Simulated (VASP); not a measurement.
# NiS (P6_3/mmc) in VASP: a series of runs, part 2 of 2

VASP 6.6.1. The steps go on from the part before.

**4. Relaxation of shape and atoms at fixed volume, PBEsol (11.97 Å³/atom)**

This run uses another cell than the first one, of 11.97 Å³/atom.

INCAR

```
SYSTEM = NiS
PREC = Accurate ; ENCUT = 600
EDIFF = 1E-6 ; ISMEAR = 0
SIGMA = 0.1 ; LREAL = .FALSE.
LASPH = .TRUE. ; NELM = 60
ALGO = Normal ; ISIF = 4
LWAVE = .FALSE. ; LCHARG = .FALSE.
GGA = PS ; IBRION = 2
NSW = 50 ; EDIFFG = -0.01
```

KPOINTS

```
Automatic mesh
0
G
  12 12 8
  0 0 0
```

POSCAR

```
NiS
1.0
    3.3359224662      0.0000000000      0.0000000000
   -1.6679612331      2.8889936008      0.0000000000
    0.0000000000      0.0000000000      4.9699923169
Ni S
2 2
Direct
    0.0000000000      0.0000000000      0.0000000000
    0.0000000000      0.0000000000      0.5000000000
    0.3333333333      0.6666666667      0.2500000000
    0.6666666667      0.3333333333      0.7500000000
```

Potentials or basis: VASP PAW PBE potentials, release 64 (Ni, S).

Started as:

```
cat potpaw_PBE.64/Ni/POTCAR potpaw_PBE.64/S/POTCAR > POTCAR
mpirun -np 1 vasp_std > vasp.out
```

OUTCAR:

```text
SYSTEM = NiS
   PREC = Accurate
   ENCUT = 600
   EDIFF = 1E-6
   ISMEAR = 0
   LREAL = .FALSE.
   LASPH = .TRUE.
   NELM = 60
   ISIF = 4
   GGA = PS
   IBRION = 2
   NSW = 50
   EDIFFG = -0.01

 ion  position               nearest neighbor table
   1  0.000  0.000  0.000-   3 2.29   4 2.29   4 2.29   3 2.29   4 2.29   3 2.29   2 2.48   2 2.48

   2  0.000  0.000  0.500-   3 2.29   4 2.29   4 2.29   3 2.29   4 2.29   3 2.29   1 2.48   1 2.48

   3  0.333  0.667  0.250-   1 2.29   2 2.29   1 2.29   2 2.29   1 2.29   2 2.29
   4  0.667  0.333  0.750-   1 2.29   2 2.29   1 2.29   2 2.29   1 2.29   2 2.29

  LATTYP: Found a hexagonal cell.
 ALAT       =     3.3359224662
 C/A-ratio  =     1.4898404766

  Lattice vectors:

 A1 = (   3.3359224662,   0.0000000000,   0.0000000000)
 A2 = (  -1.6679612331,   2.8889936008,   0.0000000000)
 A3 = (   0.0000000000,   0.0000000000,   4.9699923169)

Analysis of symmetry for initial positions (statically):
=====================================================================
 Subroutine PRICEL returns:
[... 178 lines left out ...]

 E-fermi :  10.3944     XC(G=0): -12.5792

 val. band max:       10.3658263967   @ k =   0.3333   0.0000   0.5000
 cond. band min:      10.4105782185   @ k =   0.2500   0.0833   0.3750
 fundamental gap:      0.0447518218
 Fermi energy:        10.3944315101

 k-point     1 :       0.0000    0.0000    0.0000
  band No.  band energies     occupation
      1      -6.5084      2.00000
      2      -3.4313      2.00000
      3       1.6710      2.00000
      4       4.6807      2.00000
      5       4.6807      2.00000
      6       6.4425      2.00000
[... 541 lines left out ...]
     19      14.7874      0.00000
     20      15.3057      0.00000

 [... further k-points ...]

------------------------ aborting loop because EDIFF is reached ----------------------------------------

  FORCE on cell =-STRESS in cart. coord.  units (eV):
  Direction    XX          YY          ZZ          XY          YZ          ZX
  --------------------------------------------------------------------------------------
  -------------------------------------------------------------------------------------
  Total        3.4931682      3.4931682      3.5011986      0.0000000      0.0000000      0.0000000
  in kB      116.8454581    116.8454581    117.1140733      0.0000000      0.0000000      0.0000000
  external PRESSURE =     116.9349965 kB  Pullay stress =       0.0000000 kB

 VOLUME and BASIS-vectors are now :
 -----------------------------------------------------------------------------
  energy-cutoff  :      600.00
  volume of cell :       47.90
      direct lattice vectors                 reciprocal lattice vectors
     3.335922466  0.000000000  0.000000000     0.299767159  0.173070650  0.000000000
    -1.667961233  2.888993601  0.000000000     0.000000000  0.346141300  0.000000000
     0.000000000  0.000000000  4.969992317     0.000000000  0.000000000  0.201207555

 POSITION                                       TOTAL-FORCE (eV/Angst)
 -----------------------------------------------------------------------------------
      0.00000      0.00000      0.00000         0.000000      0.000000      0.000000
      0.00000      0.00000      2.48500         0.000000      0.000000      0.000000
     -0.00000      1.92600      1.24250         0.000000     -0.000000     -0.000000
      1.66796      0.96300      3.72749        -0.000000      0.000000      0.000000
 -----------------------------------------------------------------------------------
    total drift:                               -0.000000      0.000000     -0.000000

  FREE ENERGIE OF THE ION-ELECTRON SYSTEM (eV)
  ---------------------------------------------------
  free  energy   TOTEN  =       -22.4495054481 eV

  energy  without entropy=      -22.4369386094  energy(sigma->0) =      -22.44322203

 reached required accuracy - stopping structural energy minimisation
```

OSZICAR:

```text
N       E                     dE             d eps       ncg     rms          rms(c)
DAV:   1     0.233157356103E+03    0.23316E+03   -0.16467E+04  3808   0.214E+03
DAV:   2    -0.237460315917E+01   -0.23553E+03   -0.22638E+03  3808   0.391E+02
DAV:   3    -0.237036484476E+02   -0.21329E+02   -0.20082E+02  4476   0.128E+02
DAV:   4    -0.247078150623E+02   -0.10042E+01   -0.99207E+00  4520   0.280E+01
DAV:   5    -0.247478005564E+02   -0.39985E-01   -0.39962E-01  4908   0.553E+00    0.240E+01
DAV:   6    -0.261158734766E+02   -0.13681E+01   -0.40420E+01  4764   0.120E+02    0.229E+01
DAV:   7    -0.223548475461E+02    0.37610E+01   -0.13434E+01  4240   0.920E+01    0.871E+00
DAV:   8    -0.225143872126E+02   -0.15954E+00   -0.21052E+00  4376   0.894E+00    0.247E+00
DAV:   9    -0.224537732383E+02    0.60614E-01   -0.10666E-01  5224   0.645E+00    0.959E-01
DAV:  10    -0.224502716293E+02    0.35016E-02   -0.29204E-02  5816   0.143E+00    0.439E-01
DAV:  11    -0.224495037480E+02    0.76788E-03   -0.27096E-03  5968   0.750E-01    0.153E-01
DAV:  12    -0.224495364645E+02   -0.32716E-04   -0.35011E-04  5188   0.185E-01    0.102E-01
DAV:  13    -0.224495153579E+02    0.21107E-04   -0.20301E-05  5412   0.455E-02    0.641E-02
DAV:  14    -0.224495062167E+02    0.91412E-05   -0.14441E-05  5888   0.428E-02    0.252E-02
DAV:  15    -0.224495054481E+02    0.76867E-06   -0.11578E-06  2432   0.184E-02
   1 F= -.22449505E+02 E0= -.22443222E+02  d E =-.224495E+02
```

Wall time 54 s (1 thread of Intel Xeon 6975P-C (Granite Rapids), shared host); peak memory 0.24 GiB.

Results:

```
Free energy             : -22.4495 eV
Pressure after relaxing : 11.7 GPa
Band gap on the k mesh  : zero (bands 16 and 17 overlap by 0.97 eV)
```

Final structure:
```cif
data_structure
_symmetry_space_group_name_H-M 'P 1'
_symmetry_Int_Tables_number 1
_cell_length_a 3.3359
_cell_length_b 3.3359
_cell_length_c 4.9700
_cell_angle_alpha 90.000
_cell_angle_beta 90.000
_cell_angle_gamma 120.000
_cell_volume 47.90
loop_
_atom_site_label
_atom_site_type_symbol
_atom_site_fract_x
_atom_site_fract_y
_atom_site_fract_z
_atom_site_occupancy
Ni1 Ni 0.00000 0.00000 0.00000 1
Ni2 Ni 0.00000 0.00000 0.50000 1
S1 S 0.33333 0.66667 0.25000 1
S2 S 0.66667 0.33333 0.75000 1
```

Caveat: the PAW data sets were made with another functional, which shifts forces and pressure a little; the run has no spin polarisation.

**5. Relaxation of shape and atoms at fixed volume, PBEsol (12.36 Å³/atom)**

This run uses another cell than the first one, of 12.36 Å³/atom.

INCAR

```
ALGO     = Normal         # electronic algorithm
EDIFF    = 1E-6           # SCF threshold, eV
EDIFFG   = -0.01          # ionic threshold
ENCUT    = 600            # plane-wave cutoff, eV
GGA      = PS             # functional
IBRION   = 2              # ionic algorithm
ISIF     = 4              # what is computed and relaxed
ISMEAR   = 0              # smearing method
LASPH    = T              # aspherical terms in the spheres
LCHARG   = F              # write CHGCAR
LREAL    = F              # projectors in reciprocal space
LWAVE    = F              # write WAVECAR
NELM     = 60             # most SCF steps
NSW      = 50             # ionic steps
PREC     = Accurate       # precision mode
SIGMA    = 0.1            # smearing width, eV
```

KPOINTS

```
k-points
0
Gamma
  12 12 8
```

POSCAR

```
NiS
1.0
    3.3710400203      0.0000000000      0.0000000000
   -1.6855200101      2.9194062947      0.0000000000
    0.0000000000      0.0000000000      5.0223118703
Ni S
2 2
Direct
    0.0000000000      0.0000000000      0.0000000000
    0.0000000000      0.0000000000      0.5000000000
    0.3333333333      0.6666666667      0.2500000000
    0.6666666667      0.3333333333      0.7500000000
```

Started as:

```
cat potpaw_PBE.64/Ni/POTCAR potpaw_PBE.64/S/POTCAR > POTCAR
mpirun -np 1 vasp_std > vasp.out
```

Run time: 61 s. Hardware: 1 thread of Intel Xeon 6975P-C (Granite Rapids), shared host; peak memory 0.25 GiB.

It converged, with:

- Free energy: -22.5306 eV
- Pressure after relaxing: 5.5 GPa
- Band gap on the k mesh: zero (bands 16 and 17 overlap by 0.90 eV)

Final structure:
```yaml
crystal:
  lattice:
    - [3.37104, 0.00000, 0.00000]
    - [-1.68552, 2.91941, 0.00000]
    - [0.00000, 0.00000, 5.02231]
  atoms:
    - { symbol: Ni, position: [0.00000, 0.00000, 0.00000] }
    - { symbol: Ni, position: [0.00000, 0.00000, 0.50000] }
    - { symbol: S, position: [0.33333, 0.66667, 0.25000] }
    - { symbol: S, position: [0.66667, 0.33333, 0.75000] }
```

Levels at points of the mesh, in eV from the Fermi level:
```csv
k point,band 13,band 14,band 15,band 16,band 17,band 18,band 19,band 20
"(0.00, 0.00, 0.00)",-1.61,-1.61,-0.63,-0.29,1.69,1.69,3.23,5.17
"(0.50, 0.00, 0.00)",-1.95,-1.58,-1.45,-0.79,0.76,1.84,4.58,4.73
"(0.00, 0.00, 0.50)",-1.70,-1.70,0.65,0.65,0.65,0.65,5.42,5.42
"(0.50, 0.00, 0.50)",-1.79,-1.79,-0.45,-0.45,0.51,0.51,3.77,3.77
```

Caveat: the PAW data sets were made with another functional, which shifts forces and pressure a little; the run has no spin polarisation. Spin polarisation is off, so any magnetic state and its effect on volume and gap are missing.

**6. Relaxation of cell and atoms, PBEsol**

This run uses another cell than the first one, of 12.72 Å³/atom.

INCAR

```
SYSTEM = NiS
PREC = Accurate
ENCUT = 600
EDIFF = 1E-6
ISMEAR = 0
SIGMA = 0.1
LREAL = .False.
LASPH = .True.
NELM = 60
ALGO = Normal
ISIF = 3
LWAVE = .False.
LCHARG = .False.
GGA = PS
IBRION = 2
NSW = 100
EDIFFG = -0.005
```

KPOINTS

```
regular mesh
0
Gamma
  12 12 8
  0 0 0
```

POSCAR

```
NiS
1.0
    3.4069804243      0.0000000000      0.0000000000
   -1.7034902121      2.9505315976      0.0000000000
    0.0000000000      0.0000000000      5.0601526639
Ni S
2 2
Direct
    0.0000000000      0.0000000000      0.0000000000
    0.0000000000      0.0000000000      0.5000000000
    0.3333333333      0.6666666667      0.2500000000
    0.6666666667      0.3333333333      0.7500000000
```

Potentials or basis: VASP PAW PBE potentials, release 64 (Ni, S).

Started as:

```
cat potpaw_PBE.64/Ni/POTCAR potpaw_PBE.64/S/POTCAR > POTCAR
mpirun -np 1 vasp_std > vasp.out
```

Run time: 4 min. Hardware: 1 thread of Intel Xeon 6975P-C (Granite Rapids), shared host; peak memory 0.25 GiB.

It converged, with:

```yaml
Free_energy: -22.5572 eV
Relaxed_volume: 12.76 Å³/atom
Relaxed_cell: a = 3.406 Å, b = 3.406 Å, c = 5.078 Å, α = 90.00°, β = 90.00°, γ = 120.00°
Space_group_after_relaxing_to_0.1_Å: P6_3/mmc (No. 194)
Energy_gained_by_relaxing: 0.1 meV/atom
Ionic_steps: 9
Pressure_after_relaxing: 0.0 GPa
Band_gap_on_the_k_mesh: zero (bands 16 and 17 overlap by 0.84 eV)
```

Step by step:
```
step  energy change (eV)  largest force (eV/Å)  pressure (GPa)  volume (Å³)
   1              0.0000                0.0000            0.48        50.87
   2             -0.0002                0.0000           -0.43        51.15
   3             -0.0003                0.0000            0.07        51.03
   4             -0.0003                0.0000           -0.14        51.06
   5             -0.0003                0.0000           -0.22        51.05
   6             -0.0003                0.0000           -0.18        51.04
   7             -0.0003                0.0000           -0.11        51.04
   8             -0.0004                0.0000           -0.06        51.03
   9             -0.0004                0.0000            0.00        51.02
```

Final structure:
```yaml
crystal:
  lattice:
    - [3.40617, 0.00000, 0.00000]
    - [-1.70308, 2.94983, 0.00000]
    - [0.00000, 0.00000, 5.07812]
  atoms:
    - { symbol: Ni, position: [0.00000, 0.00000, 0.00000] }
    - { symbol: Ni, position: [0.00000, 0.00000, 0.50000] }
    - { symbol: S, position: [0.33333, 0.66667, 0.25000] }
    - { symbol: S, position: [0.66667, 0.33333, 0.75000] }
```

Levels at points of the mesh, in eV from the Fermi level:
```tsv
k point	band 14	band 15	band 16	band 17	band 18	band 19
(0.00, 0.00, 0.00)	-1.51	-0.63	-0.25	1.63	1.63	3.28
(0.50, 0.00, 0.00)	-1.49	-1.35	-0.78	0.75	1.77	4.59
(0.00, 0.00, 0.50)	-1.63	0.63	0.63	0.63	0.63	5.35
(0.50, 0.00, 0.50)	-1.68	-0.40	-0.40	0.48	0.48	3.74
```

Caveat: the PAW data sets were made with another functional, which shifts forces and pressure a little; the run has no spin polarisation. With open d or f shells a metallic result of PBEsol can be an artefact of self-interaction; +U or a hybrid may open a gap.

**7. Summary**

| task | cell | gap on the mesh (eV) | pressure (GPa) |
| --- | --- | --- | --- |
| relaxation of shape and atoms at fixed volume | relaxed from a = 3.263, b = 3.263, c = 4.862 Å, angles 90.0, 90.0, 120.0°, 4 atoms | none | 27.8 |
| relaxation of shape and atoms at fixed volume | relaxed from a = 3.300, b = 3.300, c = 4.917 Å, angles 90.0, 90.0, 120.0°, 4 atoms | none | 19.0 |
| relaxation of shape and atoms at fixed volume | relaxed from a = 3.336, b = 3.336, c = 4.970 Å, angles 90.0, 90.0, 120.0°, 4 atoms | none | 11.7 |
| relaxation of shape and atoms at fixed volume | relaxed from a = 3.371, b = 3.371, c = 5.022 Å, angles 90.0, 90.0, 120.0°, 4 atoms | none | 5.5 |
| relaxation of cell and atoms | relaxed from a = 3.407, b = 3.407, c = 5.060 Å, angles 90.0, 90.0, 120.0°, 4 atoms | none | 0.0 |

Alike in all rows: level PBEsol; potentials or basis VASP PAW PBE potentials, release 64 (Ni, S); no spin polarisation; k mesh 12 × 12 × 8; cutoff (eV) 600; smearing gaussian 0.1 eV.

Caveats: the PAW data sets were made with another functional, which shifts forces and pressure a little; the run has no spin polarisation.

Absolute energies hang on the potentials; compare differences alone.

The gap in the log of VASP goes by the Fermi energy; the results here count the filled bands.